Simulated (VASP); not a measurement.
# NaAsF6 (P1) in VASP: further runs

Runs on NaAsF6. Level: PBEsol. Tasks: single point.

All numbers are computed with VASP 6.6.1; they aren't measurements. Logs are shortened: lines on timing, memory, paths and dates and some standing lists are left out, and cuts for length are marked.

### Step 1. The cell of the first run

The typed cell holds 16 atoms: a = 5.130 Å, b = 5.588 Å, c = 7.586 Å, α = 96.65°, β = 90.00°, γ = 90.00°.

### Step 2. Single point, PBEsol

Input file INCAR:

```
ALGO     = Normal         # electronic algorithm
EDIFF    = 1E-7           # SCF threshold, eV
ENCUT    = 520            # plane-wave cutoff, eV
GGA      = PS             # functional
ISIF     = 2              # what is computed and relaxed
ISMEAR   = -1             # smearing method
LASPH    = True           # aspherical terms in the spheres
LCHARG   = False          # write CHGCAR
LREAL    = Auto         
LWAVE    = False          # write WAVECAR
NBANDS   = 68             # bands
NELM     = 60             # most SCF steps
PREC     = Accurate       # precision mode
SIGMA    = 0.0689         # smearing width, eV
```

Input file KPOINTS:

```
Automatic mesh
0
Gamma
  2 2 2
  0.5 0.5 0.5
```

Input file POSCAR:

```
NaAsF6
1.0
    5.1303875789      0.0000000000      0.0000000000
    0.0000000000      2.9620306497     -4.7384696114
    0.0000000000      5.9240612994      4.7384696114
Na As F
2 2 12
Direct
   -0.0049758424     -0.0124375393      0.4785562183
    0.5036980073      0.4807838575      0.0119111661
    0.0241061709     -0.0152751366     -0.0101238954
    0.4786398615      0.5092091815      0.5057622880
    0.1619442951      1.0363787668      0.2047273428
    0.6301471283      0.5044361259      0.7112056276
    0.2167867404      0.3615182424      0.5969801302
    0.7328728955      0.8788585522      0.0716971027
    0.6200147554      0.2313492842      0.4299446276
    0.1655757946      0.7046219055      0.9265363814
    0.8727634962     -0.0193804924      0.7859151648
    0.3292852585      0.4816963522      0.2984055281
    0.7435561040      0.6749002183      0.4399623394
    0.3065902870      0.1394917237      0.9503085729
    0.3317938409      0.7884263033      0.5568452043
    0.8793861927      0.2799284525      0.0562072752
```

Potentials or basis: VASP PAW PBE potentials, release 64 (Na_pv, As, F).

On the command line:

```sh
$ cat potpaw_PBE.64/Na_pv/POTCAR potpaw_PBE.64/As/POTCAR potpaw_PBE.64/F/POTCAR > POTCAR
$ mpirun -np 1 vasp_std > vasp.out
```

OUTCAR:

```text
EDIFF = 1E-7
   ENCUT = 520
   GGA = PS
   ISIF = 2
   ISMEAR = -1
   LASPH = True
   LREAL = Auto
   NELM = 60
   PREC = Accurate

 ion  position               nearest neighbor table
   1  0.995  0.988  0.479-  13 2.16  15 2.17   5 2.29
   2  0.504  0.481  0.012-  14 2.16  16 2.27  10 2.28
   3  0.024  0.985  0.990-  11 1.73  14 1.73  10 1.74   8 1.75   5 1.77  16 1.83
   4  0.479  0.509  0.506-  15 1.74  12 1.74   6 1.74  13 1.75   9 1.75   7 1.76
   5  0.162  0.036  0.205-   3 1.77   1 2.29
   6  0.630  0.504  0.711-   4 1.74
   7  0.217  0.362  0.597-   4 1.76
   8  0.733  0.879  0.072-   3 1.75
   9  0.620  0.231  0.430-   4 1.75
  10  0.166  0.705  0.927-   3 1.74   2 2.28
  11  0.873  0.981  0.786-   3 1.73
  12  0.329  0.482  0.298-   4 1.74
  13  0.744  0.675  0.440-   4 1.75   1 2.16
  14  0.307  0.139  0.950-   3 1.73   2 2.16
  15  0.332  0.788  0.557-   4 1.74   1 2.17
  16  0.879  0.280  0.056-   3 1.83   2 2.27

  LATTYP: Found a simple monoclinic cell.
 ALAT       =     5.5880873139
 B/A-ratio  =     0.9180936680
 C/A-ratio  =     1.3575330505
 COS(beta)  =    -0.1157275816

  Lattice vectors:

 A1 = (   0.0000000000,   2.9620306497,  -4.7384696114)
 A2 = (  -5.1303875789,   0.0000000000,   0.0000000000)
 A3 = (   0.0000000000,   5.9240612994,   4.7384696114)

Analysis of symmetry for initial positions (statically):
=====================================================================
 Subroutine PRICEL returns:
 Original cell was already a primitive cell.

 Routine SETGRP: Setting up the symmetry group for a
 simple monoclinic supercell.

 Subroutine GETGRP returns: Found  1 space group operations
 (whereof  1 operations were pure point group operations)
 out of a pool of  4 trial point group operations.

The static configuration has the point symmetry C_1 .

Analysis of symmetry for dynamics (positions and initial velocities):
=====================================================================
 Subroutine PRICEL returns:
 Original cell was already a primitive cell.

 Routine SETGRP: Setting up the symmetry group for a
 simple monoclinic supercell.

 Subroutine GETGRP returns: Found  1 space group operations
 (whereof  1 operations were pure point group operations)
 out of a pool of  4 trial point group operations.

The dynamic configuration has the point symmetry C_1 .

 Subroutine INISYM returns: Found  1 space group operations
 (whereof  1 operations are pure point group operations),
 and found     1 'primitive' translations

----------------------------------------------------------------------------------------

                                     Primitive cell

  volume of cell :     216.0225

  direct lattice vectors                    reciprocal lattice vectors
     5.130387579  0.000000000  0.000000000     0.194917048  0.000000000  0.000000000
     0.000000000  2.962030650 -4.738469611     0.000000000  0.112535410 -0.140692401
     0.000000000  5.924061299  4.738469611     0.000000000  0.112535410  0.070346200

  length of vectors
     5.130387579  5.588087314  7.586013218     0.194917048  0.180162621  0.132713249

  position of ions in fractional coordinates (direct lattice)
     0.995024158  0.987562461  0.478556218
     0.503698007  0.480783858  0.011911166
     0.024106171  0.984724863  0.989876105
     0.478639861  0.509209181  0.505762288
     0.161944295  0.036378767  0.204727343
     0.630147128  0.504436126  0.711205628
[... 8 lines left out ...]
     0.331793841  0.788426303  0.556845204
     0.879386193  0.279928453  0.056207275

  ion indices of the primitive-cell ions
   primitive index   ion index
                 1           1
                 2           2
                 3           3
                 4           4
                 5           5
                 6           6
[... 8 lines left out ...]
                15          15
                16          16

----------------------------------------------------------------------------------------

 KPOINTS: Automatic mesh

Automatic generation of k-mesh.
 Grid dimensions read from file:
 generate k-points for:    2    2    2

 Generating k-lattice:

  Cartesian coordinates                     Fractional coordinates (reciprocal lattice)
     0.097458524  0.000000000  0.000000000     0.500000000  0.000000000  0.000000000
     0.000000000  0.056267705 -0.070346200     0.000000000  0.500000000  0.000000000
     0.000000000  0.056267705  0.035173100     0.000000000  0.000000000  0.500000000

  Length of vectors
     0.097458524  0.090081311  0.066356624

  Shift w.r.t. Gamma in fractional coordinates (k-lattice)
     0.500000000  0.500000000  0.500000000

 Subroutine IBZKPT returns following result:
 ===========================================

 Found      4 irreducible k-points:

 Following reciprocal coordinates:
            Coordinates               Weight
  0.250000  0.250000  0.250000      2.000000
  0.250000 -0.250000 -0.250000      2.000000
  0.250000 -0.250000  0.250000      2.000000
  0.250000  0.250000 -0.250000      2.000000
   k-points           NKPTS =      4   k-points in BZ     NKDIM =      4   number of bands    NBANDS=     68
   number of dos      NEDOS =    301   number of ions     NIONS =     16
   total plane-waves  NPLWV =  94080
   dimension x,y,z NGX =    40 NGY =   42 NGZ =   56
   dimension x,y,z NGXF=    80 NGYF=   84 NGZF=  112
   ions per type =               2   2  12
   NGX,Y,Z   is equivalent  to a cutoff of  12.96, 12.50, 12.27 a.u.
   NGXF,Y,Z  is equivalent  to a cutoff of  25.92, 24.99, 24.54 a.u.
 SYSTEM =  unknown system
   PREC   = accura    normal or accurate (medium, high low for compatibility)
   ISTART =      0    job   : 0-new  1-cont  2-samecut
   ICHARG =      2    charge: 1-file 2-atom 10-const
   ISPIN  =      1    spin polarized calculation?
   LNONCOLLINEAR =      F non collinear calculations
   LSORBIT =      F    spin-orbit coupling
   LASPH  =      T    aspherical Exc in radial PAW
   ENCUT  =  520.0 eV  38.22 Ry    6.18 a.u.   9.54 10.39 14.10*2*pi/ulx,y,z
   NELM   =     60;   NELMIN=  2; NELMDL= -5     # of ELM steps
   EDIFF  = 0.1E-06   stopping-criterion for ELM
   LREAL  =      T    real-space projection
   EDIFFG = 0.1E-05   stopping-criterion for IOM
   NSW    =      0    number of steps for IOM
   IBRION =     -1    ionic relax: 0-MD 1-quasi-New 2-CG
   NFREE  =      0    steps in history (QN), initial steepest desc. (CG)
   ISIF   =      2    stress and relaxation
   ISYM   =      2    0-nonsym 1-usesym 2-fastsym
   POTIM  = 0.5000    time-step for ionic-motion
   TEBEG  =    0.0;   TEEND  =   0.0 temperature during run
   PSTRESS=    0.0 pullay stress
   NELECT =     108.0000    total number of electrons
   NUPDOWN=      -1.0000    fix difference up-down
   EMIN   =  10.00;   EMAX   =-10.00  energy-range for DOS
   EFERMI =   0.00;   METHOD = LEGACY
   ISMEAR =    -1;   SIGMA  =   0.07  broadening in eV -4-tet -1-fermi 0-gaus
   EFERMI_NEDOS =   21; number of points for ismear=-14 and -15
   IALGO  =     38    algorithm
   IMIX   =      4    mixing-type and parameters
     AMIX     =   0.40;   BMIX     =  1.00
     AMIX_MAG =   1.60;   BMIX_MAG =  1.00
  volume/ion in A,a.u.               =      13.50        91.11
  Fermi-wavevector in a.u.,A,eV,Ry     =   1.299321  2.455360 22.969825  1.688235
  Thomas-Fermi vector in A             =   2.430592
   LORBIT       =      0    0 simple, 1 ext, 2 COOP (PROOUT), +10 PAW based schemes
   GGA     = PS    functional components
   LHFCALC =     F    Hartree Fock is set to
   AEXX    =    0.0000 exact exchange contribution
   IVDW    =     0    specifies the selected vdW correction
   LEPSILON=     F    determine dielectric tensor
   LRPA    =     F    only Hartree local field effects (RPA)
 non-spin polarized calculation
  energy-cutoff  :      520.00
  volume of cell :      216.02
 maximum number of plane-waves:      5823
 NGX is ok and might be reduce to    40
   NGX = 19   NGY = 21   NGZ = 29

 number of electron     107.9999997 magnetization

 Free energy of the ion-electron system (eV)
  ---------------------------------------------------
  ext. energy  EPLUGINS =         0.00000000
  ---------------------------------------------------
  free energy    TOTEN  =       -73.80076073 eV

  energy without entropy =      -73.80076073  energy(sigma->0) =      -73.80076073

 E-fermi :  -0.9662     XC(G=0):  -8.8151

 val. band max:       -2.7585166758   @ k =   0.2500   0.2500   0.2500
 cond. band min:       2.7125365203   @ k =   0.2500   0.2500  -0.2500
 fundamental gap:      5.4710531961
 Fermi energy:        -0.9661638467

 k-point     1 :       0.2500    0.2500    0.2500
  band No.  band energies     occupation
      1     -25.4193      2.00000
      2     -25.3874      2.00000
      3     -24.0493      2.00000
      4     -23.9735      2.00000
      5     -23.9455      2.00000
      6     -23.8233      2.00000
[... 58 lines left out ...]
     65      10.0965      0.00000
     66      10.3977      0.00000

 k-point     2 :       0.2500   -0.2500   -0.2500
  band No.  band energies     occupation
      1     -25.4234      2.00000
      2     -25.3841      2.00000
      3     -24.0642      2.00000
      4     -23.9525      2.00000
      5     -23.9280      2.00000
      6     -23.8250      2.00000
[... 58 lines left out ...]
     65      10.1188      0.00000
     66      10.3097      0.00000

 k-point     3 :       0.2500   -0.2500    0.2500
  band No.  band energies     occupation
      1     -25.4381      2.00000
      2     -25.3681      2.00000
      3     -24.0653      2.00000
      4     -23.9584      2.00000
      5     -23.9284      2.00000
      6     -23.8211      2.00000
[... 58 lines left out ...]
     65      10.0934      0.00000
     66      10.4845      0.00000

 k-point     4 :       0.2500    0.2500   -0.2500
  band No.  band energies     occupation
      1     -25.4372      2.00000
      2     -25.3681      2.00000
      3     -24.0542      2.00000
      4     -23.9761      2.00000
      5     -23.9457      2.00000
      6     -23.8197      2.00000
[... 58 lines left out ...]
     65      10.0424      0.00000
     66      10.5960      0.00000
 [bands above 66 left out]

------------------------ aborting loop because EDIFF is reached ----------------------------------------

  FORCE on cell =-STRESS in cart. coord.  units (eV):
  Direction    XX          YY          ZZ          XY          YZ          ZX
  --------------------------------------------------------------------------------------
  -------------------------------------------------------------------------------------
  Total        3.5082373      1.4998814      5.7558166     -0.6591647      2.0483594     -0.5478540
  in kB       26.0195908     11.1241905     42.6892432     -4.8888359     15.1920949     -4.0632765
  external PRESSURE =      26.6110082 kB  Pullay stress =       0.0000000 kB

 VOLUME and BASIS-vectors are now :
 -----------------------------------------------------------------------------
  energy-cutoff  :      520.00
  volume of cell :      216.02
      direct lattice vectors                 reciprocal lattice vectors
     5.130387579  0.000000000  0.000000000     0.194917048  0.000000000  0.000000000
     0.000000000  2.962030650 -4.738469611     0.000000000  0.112535410 -0.140692401
     0.000000000  5.924061299  4.738469611     0.000000000  0.112535410  0.070346200

 POSITION                                       TOTAL-FORCE (eV/Angst)
 -----------------------------------------------------------------------------------
      5.10486      5.76019     -2.41191        -0.111008      0.309252     -0.448205
      2.58417      1.49466     -2.22174         0.293917      0.139908     -0.115048
      0.12367      8.78087      0.02441        -0.915282      2.699697     -0.920317
      2.45561      4.50446     -0.01633        -0.010139     -0.272545      0.899780
      0.83084      1.32057      0.79771        -0.405136     -0.194727      1.766897
      3.23290      5.70738      0.97977         0.194850      0.473485      0.054053
[... 8 lines left out ...]
      1.70223      5.63413     -1.09734        -0.370158      0.665399      0.029851
      4.51159      1.16213     -1.06010         0.064860     -0.604972     -0.218591
 -----------------------------------------------------------------------------------
    total drift:                               -0.005570      0.028808     -0.004011

  FREE ENERGIE OF THE ION-ELECTRON SYSTEM (eV)
  ---------------------------------------------------
  free  energy   TOTEN  =       -73.8007607335 eV

  energy  without entropy=      -73.8007607334  energy(sigma->0) =      -73.80076073
```

Wall time 79 s (1 thread of Intel Xeon Platinum 8488C (Sapphire Rapids), shared host); peak memory 0.3 GiB.

What came out:

```yaml
Free_energy: -73.8008 eV
Pressure: 2.7 GPa
Largest_force: 2.996 eV/Å
Band_gap_on_the_k_mesh: 5.47 eV
```

Forces in eV/Å, atoms in the order of the input:
```
Na  -0.111  0.309 -0.448
Na   0.294  0.140 -0.115
As  -0.915  2.700 -0.920
As  -0.010 -0.273  0.900
F   -0.405 -0.195  1.767
F    0.195  0.473  0.054
F   -0.327 -0.229 -0.121
F    0.111 -0.422  1.043
F    0.581 -0.010  0.329
F   -0.137  0.286  0.135
F    0.357 -0.527 -0.540
F   -0.216 -0.074 -0.789
F    0.345 -0.690 -0.035
F    0.545 -1.551 -1.071
F   -0.370  0.665  0.030
F    0.065 -0.605 -0.219
```

Levels at points of the mesh, in eV from the valence-band top:
```tsv
k point	band 52	band 53	band 54	band 55	band 56	band 57
(0.25, 0.25, 0.25)	-0.21	-0.07	0.00	5.52	5.90	9.72
```

Caveat: the k points lie up to 0.61 Å⁻¹ apart; the atoms stand as in a frame of molecular dynamics; the PAW data sets were made with another functional, which shifts forces and pressure a little; a shifted mesh leaves out Γ, where band edges can lie. A k mesh can miss the band edges.

[end of part 1 of 2]
